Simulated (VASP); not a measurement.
## ZrC: electronic free energy of the static lattice less the lowest against volume, fitted and tested on a withheld row

System: ZrC, 1 Zr and 1 C in the cell, space group Fm-3m. From the study “ZrC with optB86b-vdW: from relaxation to properties”.

Method: optB86b-vdW; plane waves and PAW (Zr_sv, C) (VASP 6.6.1). Settings shared by all rows: PAW datasets (Zr_sv, C), PAW release PBE 64, 10×10×10 k-mesh, ENCUT 520 eV, ISMEAR 0, SIGMA 0.05 eV. Spin-orbit coupling is left out; it would split some degenerate bands. No search among competing phases was made, and a listed structure need not be the one stable at ambient conditions. All values are for a static lattice at zero temperature.

Each row is one run; the cell is scaled evenly and the fractional positions agree within 0.0002.

The table, with one value held back:

```csv
volume (Å³/atom),electronic free energy of the static lattice less the lowest (meV/atom)
12.167,37.39
12.426,?
12.685,3.97
12.944,0.00
13.203,3.46
13.462,13.61
13.721,29.82
```

**Question.** What electronic free energy of the static lattice less the lowest should the row at volume = 12.426 Å³/atom hold? Fit a suitable law to the other rows.

**Law.** Energy against volume follows the Birch–Murnaghan form, which is a polynomial in the Eulerian strain: third order, a cubic in t = (V/12.944)^(−2/3) − 1. In symbols, E = c0 + c1 t + c2 t² + c3 t³, with electronic free energy of the static lattice less the lowest in meV/atom.

**Fit.** Least squares on 6 rows gives c0 = 0.0053381, c1 = 9.7328, c2 = 20800.5 and c3 = 658.932.

```csv
volume (Å³/atom),t,computed,fit,computed − fit
12.167,0.042133,37.39,37.390,0.000
12.685,0.013566,3.97,3.967,0.003
12.944,0,0.00,0.005,-0.005
13.203,-0.013121,3.46,3.457,0.003
13.462,-0.02582,13.61,13.610,0.000
13.721,-0.038118,29.82,29.820,0.000
```

The slope vanishes at t = -2.34e-4, so the minimum lies at V = 12.944 × (1 + t)^(−3/2) = 12.95 Å³/atom. There B = V d²E/dV² = (4/9)(1 + t)² (d²E/dt²) / V = 229 GPa.

**Prediction.** At volume = 12.426 Å³/atom, t = 0.027602, so the law predicts 16.135 meV/atom. The computed value is 16.14 meV/atom, within one unit of its last digit of the prediction. The row lies between fitted rows, so this is an interpolation. The miss is of the size of the rounding of the printed values.

Measured cost of this study's runs, whether or not they are used above (VASP, SCF, optB86b-vdW, ZrC, 2 atoms, k-mesh 10×10×10, cutoff 520 eV): 7 runs, 26 to 46 s each, on 2 MPI ranks of Intel Xeon Platinum 8259CL at 2.50GHz (Skylake/Cascade Lake), shared host.

[Lines on the potential files, build, host, timing and source positions are cut from VASP's logs without a mark.]

[Logs are printed without paths, hosts, clocks, repeated set-up lines and the standing remarks that a program may print on its own settings, such as how far it seeks lower states.]

[Hosts, paths, dates, database ids (printed as entryN), source tags and the programs' standing remarks are cut or masked in the printed files.]

[A measured line is paired with the nearest computed mode of its activity, which favours agreement.]

[In band tables of VASP the shares of atoms and orbitals are scaled to a sum of 1 inside the atoms' spheres.]
